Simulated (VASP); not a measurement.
# Co3W (Pm-3m) in VASP: further runs

Runs on Co3W. Level: PBEsol. Tasks: single point.

Program: VASP 6.6.1. These are calculated values, not measurements. Logs are shortened: lines on timing, memory, paths and dates and some standing lists are left out, and cuts for length are marked.

### 1 The cell of the first run

It takes space group Pm-3m (No. 221, cubic). Conventional cell: a = 3.567 Å, b = 3.567 Å, c = 3.567 Å, α = 90.00°, β = 90.00°, γ = 90.00°. Co (site symmetry 4/mmm) has 8 Co at 2.52 Å and 4 W at 2.52 Å within 3.3 Å. W (site symmetry m-3m) has 12 Co at 2.52 Å within 3.3 Å.

### 2 Single point, PBEsol, collinear spin, ferromagnetic start

File INCAR:

```
ALGO = Fast
EDIFF = 1E-6
ENCUT = 520
GGA = PS
ISIF = 2
ISMEAR = 0
ISPIN = 2
LASPH = T
LCHARG = T
LELF = T
LMAXMIX = 4
LORBIT = 11
LREAL = F
LVHAR = T
LWAVE = F
MAGMOM = -0.25 -0.25 -0.25 0
NBANDS = 32
NELM = 150
PREC = Accurate
SIGMA = 0.1
```

File KPOINTS:

```
k-points
0
Gamma
  12 12 12
```

File POSCAR:

```
Co3W
1.0
    3.5668730067      0.0000000000      0.0000000000
    0.0000000000      3.5668730067      0.0000000000
    0.0000000000      0.0000000000      3.5668730067
Co W
3 1
Direct
    0.5000000000      0.5000000000      0.0000000000
    0.5000000000      0.0000000000      0.5000000000
    0.0000000000      0.5000000000      0.5000000000
    0.0000000000      0.0000000000      0.0000000000
```

Potentials or basis: VASP PAW PBE potentials, release 64 (Co, W_sv).

Launch:

```sh
cat potpaw_PBE.64/Co/POTCAR potpaw_PBE.64/W_sv/POTCAR > POTCAR
mpirun -np 1 vasp_std > vasp.out
```

OUTCAR:

```text
EDIFF = 1E-6
   ENCUT = 520
   GGA = PS
   ISIF = 2
   ISMEAR = 0
   ISPIN = 2
   LASPH = T
   LORBIT = 11
   LREAL = F
   NELM = 150
   PREC = Accurate

 ion  position               nearest neighbor table
   1  0.500  0.500  0.000-   2 2.52   3 2.52   4 2.52   2 2.52   3 2.52   2 2.52   4 2.52   2 2.52
                             3 2.52   4 2.52   3 2.52   4 2.52
   2  0.500  0.000  0.500-   1 2.52   3 2.52   4 2.52   1 2.52   4 2.52   1 2.52   3 2.52   1 2.52
                             3 2.52   4 2.52   4 2.52   3 2.52
   3  0.000  0.500  0.500-   1 2.52   2 2.52   4 2.52   1 2.52   4 2.52   2 2.52   4 2.52   4 2.52
                             1 2.52   2 2.52   1 2.52   2 2.52
   4  0.000  0.000  0.000-   1 2.52   2 2.52   3 2.52   2 2.52   3 2.52   1 2.52   3 2.52   3 2.52
                             1 2.52   2 2.52   2 2.52   1 2.52

  LATTYP: Found a simple cubic cell.
 ALAT       =     3.5668730067

  Lattice vectors:

 A1 = (   3.5668730067,   0.0000000000,   0.0000000000)
 A2 = (   0.0000000000,   3.5668730067,   0.0000000000)
 A3 = (   0.0000000000,   0.0000000000,   3.5668730067)

Analysis of symmetry for initial positions (statically):
=====================================================================
 Subroutine PRICEL returns:
 Original cell was already a primitive cell.

 Routine SETGRP: Setting up the symmetry group for a
 simple cubic supercell.

 Subroutine GETGRP returns: Found 48 space group operations
 (whereof 48 operations were pure point group operations)
 out of a pool of 48 trial point group operations.

The static configuration has the point symmetry O_h .

Analysis of symmetry for dynamics (positions and initial velocities):
=====================================================================
 Subroutine PRICEL returns:
 Original cell was already a primitive cell.

 Routine SETGRP: Setting up the symmetry group for a
 simple cubic supercell.

 Subroutine GETGRP returns: Found 48 space group operations
 (whereof 48 operations were pure point group operations)
 out of a pool of 48 trial point group operations.

The dynamic configuration has the point symmetry O_h .

Analysis of structural, dynamic, and magnetic symmetry:
=====================================================================
 Subroutine PRICEL returns:
 Original cell was already a primitive cell.

 Routine SETGRP: Setting up the symmetry group for a
 simple cubic supercell.

 Subroutine GETGRP returns: Found 48 space group operations
[... 135 lines left out ...]
   IVDW    =     0    specifies the selected vdW correction
   LEPSILON=     F    determine dielectric tensor
   LRPA    =     F    only Hartree local field effects (RPA)
 spin polarized calculation
 RMM-DIIS sequential band-by-band and
 Gauss-broadening in eV      SIGMA  =   0.10
  energy-cutoff  :      520.00
  volume of cell :       45.38
 maximum number of plane-waves:      1240
 NGX is ok and might be reduce to    28
   NGX = 13   NGY = 13   NGZ = 13

 number of electron      41.0000030 magnetization      -0.0031149

 number of electron      41.0000030 magnetization       0.0026992

 Free energy of the ion-electron system (eV)
  ---------------------------------------------------
  ext. energy  EPLUGINS =         0.00000000
  ---------------------------------------------------
  free energy    TOTEN  =       -37.39020689 eV

  energy without entropy =      -37.36754255  energy(sigma->0) =      -37.37887472

 E-fermi :  11.3977     XC(G=0): -14.0281

 val. band max:       11.3966418125   @ k =   0.5000   0.0000   0.0000
 cond. band min:      11.4011048777   @ k =   0.0833   0.0833   0.0000
 fundamental gap:      0.0044630652
 Fermi energy:        11.3976771671

 spin component 1

 k-point     1 :       0.0000    0.0000    0.0000
  band No.  band energies     occupation
      1     -63.0315      1.00000
      2     -27.2222      1.00000
      3     -27.2222      1.00000
      4     -27.2222      1.00000
      5       1.8534      1.00000
      6       5.4095      1.00000
[... 829 lines left out ...]
     31      23.8729      0.00000
     32      24.0782      0.00000

 [... further k-points ...]

 spin component 2

 k-point     1 :       0.0000    0.0000    0.0000
  band No.  band energies     occupation
      1     -63.0317      1.00000
      2     -27.2224      1.00000
      3     -27.2224      1.00000
      4     -27.2224      1.00000
      5       1.8533      1.00000
      6       5.4097      1.00000
[... 829 lines left out ...]
     31      23.8731      0.00000
     32      24.0785      0.00000

 [... further k-points ...]

------------------------ aborting loop because EDIFF is reached ----------------------------------------

  FORCE on cell =-STRESS in cart. coord.  units (eV):
  Direction    XX          YY          ZZ          XY          YZ          ZX
  --------------------------------------------------------------------------------------
  -------------------------------------------------------------------------------------
  Total       -1.2853942     -1.2853942     -1.2853942     -0.0000000      0.0000000     -0.0000000
  in kB      -45.3820370    -45.3820370    -45.3820370     -0.0000000      0.0000000     -0.0000000
  external PRESSURE =     -45.3820370 kB  Pullay stress =       0.0000000 kB

 VOLUME and BASIS-vectors are now :
 -----------------------------------------------------------------------------
  energy-cutoff  :      520.00
  volume of cell :       45.38
      direct lattice vectors                 reciprocal lattice vectors
     3.566873007  0.000000000  0.000000000     0.280357612  0.000000000  0.000000000
     0.000000000  3.566873007  0.000000000     0.000000000  0.280357612  0.000000000
     0.000000000  0.000000000  3.566873007     0.000000000  0.000000000  0.280357612

 POSITION                                       TOTAL-FORCE (eV/Angst)
 -----------------------------------------------------------------------------------
      1.78344      1.78344      0.00000         0.000000      0.000000      0.000000
      1.78344      0.00000      1.78344         0.000000      0.000000      0.000000
      0.00000      1.78344      1.78344         0.000000      0.000000      0.000000
      0.00000      0.00000      0.00000         0.000000      0.000000      0.000000
 -----------------------------------------------------------------------------------
    total drift:                                0.000000      0.000000      0.000000

  FREE ENERGIE OF THE ION-ELECTRON SYSTEM (eV)
  ---------------------------------------------------
  free  energy   TOTEN  =       -37.3902068911 eV

  energy  without entropy=      -37.3675425540  energy(sigma->0) =      -37.37887472

 total charge

# of ion       s       p       d       tot
------------------------------------------
    1        0.516   0.604   7.377   8.496
    2        0.516   0.604   7.377   8.496
    3        0.516   0.604   7.377   8.496
    4        2.451   6.339   3.292  12.082
--------------------------------------------------
tot          3.998   8.150  25.422  37.570

 magnetization (x)

# of ion       s       p       d       tot
------------------------------------------
    1        0.000  -0.000   0.001   0.001
    2        0.000  -0.000   0.001   0.001
    3        0.000  -0.000   0.001   0.001
    4       -0.000  -0.000  -0.000  -0.000
--------------------------------------------------
tot         -0.000  -0.000   0.004   0.003
```

OSZICAR:

```text
N       E                     dE             d eps       ncg     rms          rms(c)
DAV:   1     0.317422333013E+03    0.31742E+03   -0.18088E+04 10800   0.165E+03
DAV:   2    -0.218207900794E+02   -0.33924E+03   -0.32075E+03 10968   0.389E+02
[... 13 lines left out ...]
RMM:  16    -0.373910261057E+02    0.30492E-03   -0.17480E-04 12957   0.844E-02    0.190E-01
RMM:  17    -0.373901989005E+02    0.82721E-03   -0.20711E-03 17846   0.317E-01    0.849E-02
RMM:  18    -0.373902503044E+02   -0.51404E-04   -0.50400E-05 12009   0.558E-02    0.803E-02
RMM:  19    -0.373902046813E+02    0.45623E-04   -0.14813E-04 12840   0.970E-02    0.163E-02
RMM:  20    -0.373902067530E+02   -0.20717E-05   -0.13391E-05 11958   0.303E-02    0.929E-03
RMM:  21    -0.373902068911E+02   -0.13807E-06   -0.66840E-06 11593   0.161E-02
   1 F= -.37390207E+02 E0= -.37378875E+02  d E =-.226643E-01  mag=    -0.0039
```

It took 3 min on 1 thread of AMD EPYC 9R45 (Zen 5), shared host; peak memory 0.27 GiB.

Results:

* Free energy: -37.3902 eV
* Pressure: -4.5 GPa
* Net moment: 0.00 μB per cell
* Valence electrons inside the program's atomic spheres: Co 8.50; W 12.08

Caveat: the cell stands under tension; the PAW data sets were made with another functional, which shifts forces and pressure a little; spin-orbit coupling is left out, which moves the levels of the heavy elements.

### 3 Single point, PBEsol, collinear spin, ferromagnetic start (11.53 Å³/atom)

This run uses another cell than the first one, of 11.53 Å³/atom.

File INCAR:

```
SYSTEM = Co3W
PREC = Accurate
ENCUT = 520
EDIFF = 1E-7
ISMEAR = 0
SIGMA = 0.1
LREAL = .False.
LASPH = .True.
NELM = 150
ALGO = Normal
ISIF = 2
LWAVE = .False.
LCHARG = .True.
ISPIN = 2
MAGMOM = -0.25 -0.25 -0.25 0
LORBIT = 11
LMAXMIX = 4
GGA = PS
LELF = .True.
LVHAR = .True.
NBANDS = 32
```

File KPOINTS:

```
Automatic mesh
0
Gamma
  12 12 12
  0 0 0
```

File POSCAR:

```
Co3W
1.0
    3.5857200301      0.0000000000      0.0000000000
    0.0000000000      3.5857200301      0.0000000000
    0.0000000000      0.0000000000      3.5857200301
Co W
3 1
Direct
    0.5000000000      0.5000000000      0.0000000000
    0.5000000000      0.0000000000      0.5000000000
    0.0000000000      0.5000000000      0.5000000000
    0.0000000000      0.0000000000      0.0000000000
```

Potentials or basis: VASP PAW PBE potentials, release 64 (Co, W_sv).

Launch:

```sh
cat potpaw_PBE.64/Co/POTCAR potpaw_PBE.64/W_sv/POTCAR > POTCAR
mpirun -np 1 vasp_std > vasp.out
```

Run time: 2.6 min. Hardware: 1 thread of AMD EPYC 9R45 (Zen 5), shared host; peak memory 0.28 GiB.

Results (log left out):

```
Free energy                                           : -37.3596 eV
Pressure                                              : -9.0 GPa
Net moment                                            : 0.00 μB per cell
Valence electrons inside the program's atomic spheres : Co 8.46; W 12.05
```

Levels at points of the mesh, in eV from the Fermi level:
Spin up:
```
           k point  band 18  band 19  band 20  band 21  band 22  band 23
(0.00, 0.00, 0.00)     0.33     0.33     0.33     1.87     1.87     2.70
(0.50, 0.00, 0.00)    -1.05    -0.99    -0.28     0.00     0.00     0.33
(0.50, 0.50, 0.00)    -1.16    -1.16    -0.97    -0.70     0.62     0.62
(0.50, 0.50, 0.50)     0.08     0.08     0.08     0.17     0.17     0.17
```
Spin down:
```
           k point  band 17  band 18  band 19  band 20  band 21  band 22  band 23  band 24
(0.00, 0.00, 0.00)    -0.01     0.33     0.33     0.33     1.87     1.87     2.70     2.70
(0.50, 0.00, 0.00)    -1.05    -1.05    -0.99    -0.28     0.00     0.00     0.33     1.04
(0.50, 0.50, 0.00)    -1.35    -1.16    -1.16    -0.97    -0.70     0.62     0.62     1.02
(0.50, 0.50, 0.50)    -0.48     0.08     0.08     0.08     0.17     0.17     0.17     1.56
```

Caveat: the cell stands under tension; the PAW data sets were made with another functional, which shifts forces and pressure a little; spin-orbit coupling is left out, which moves the levels of the heavy elements.
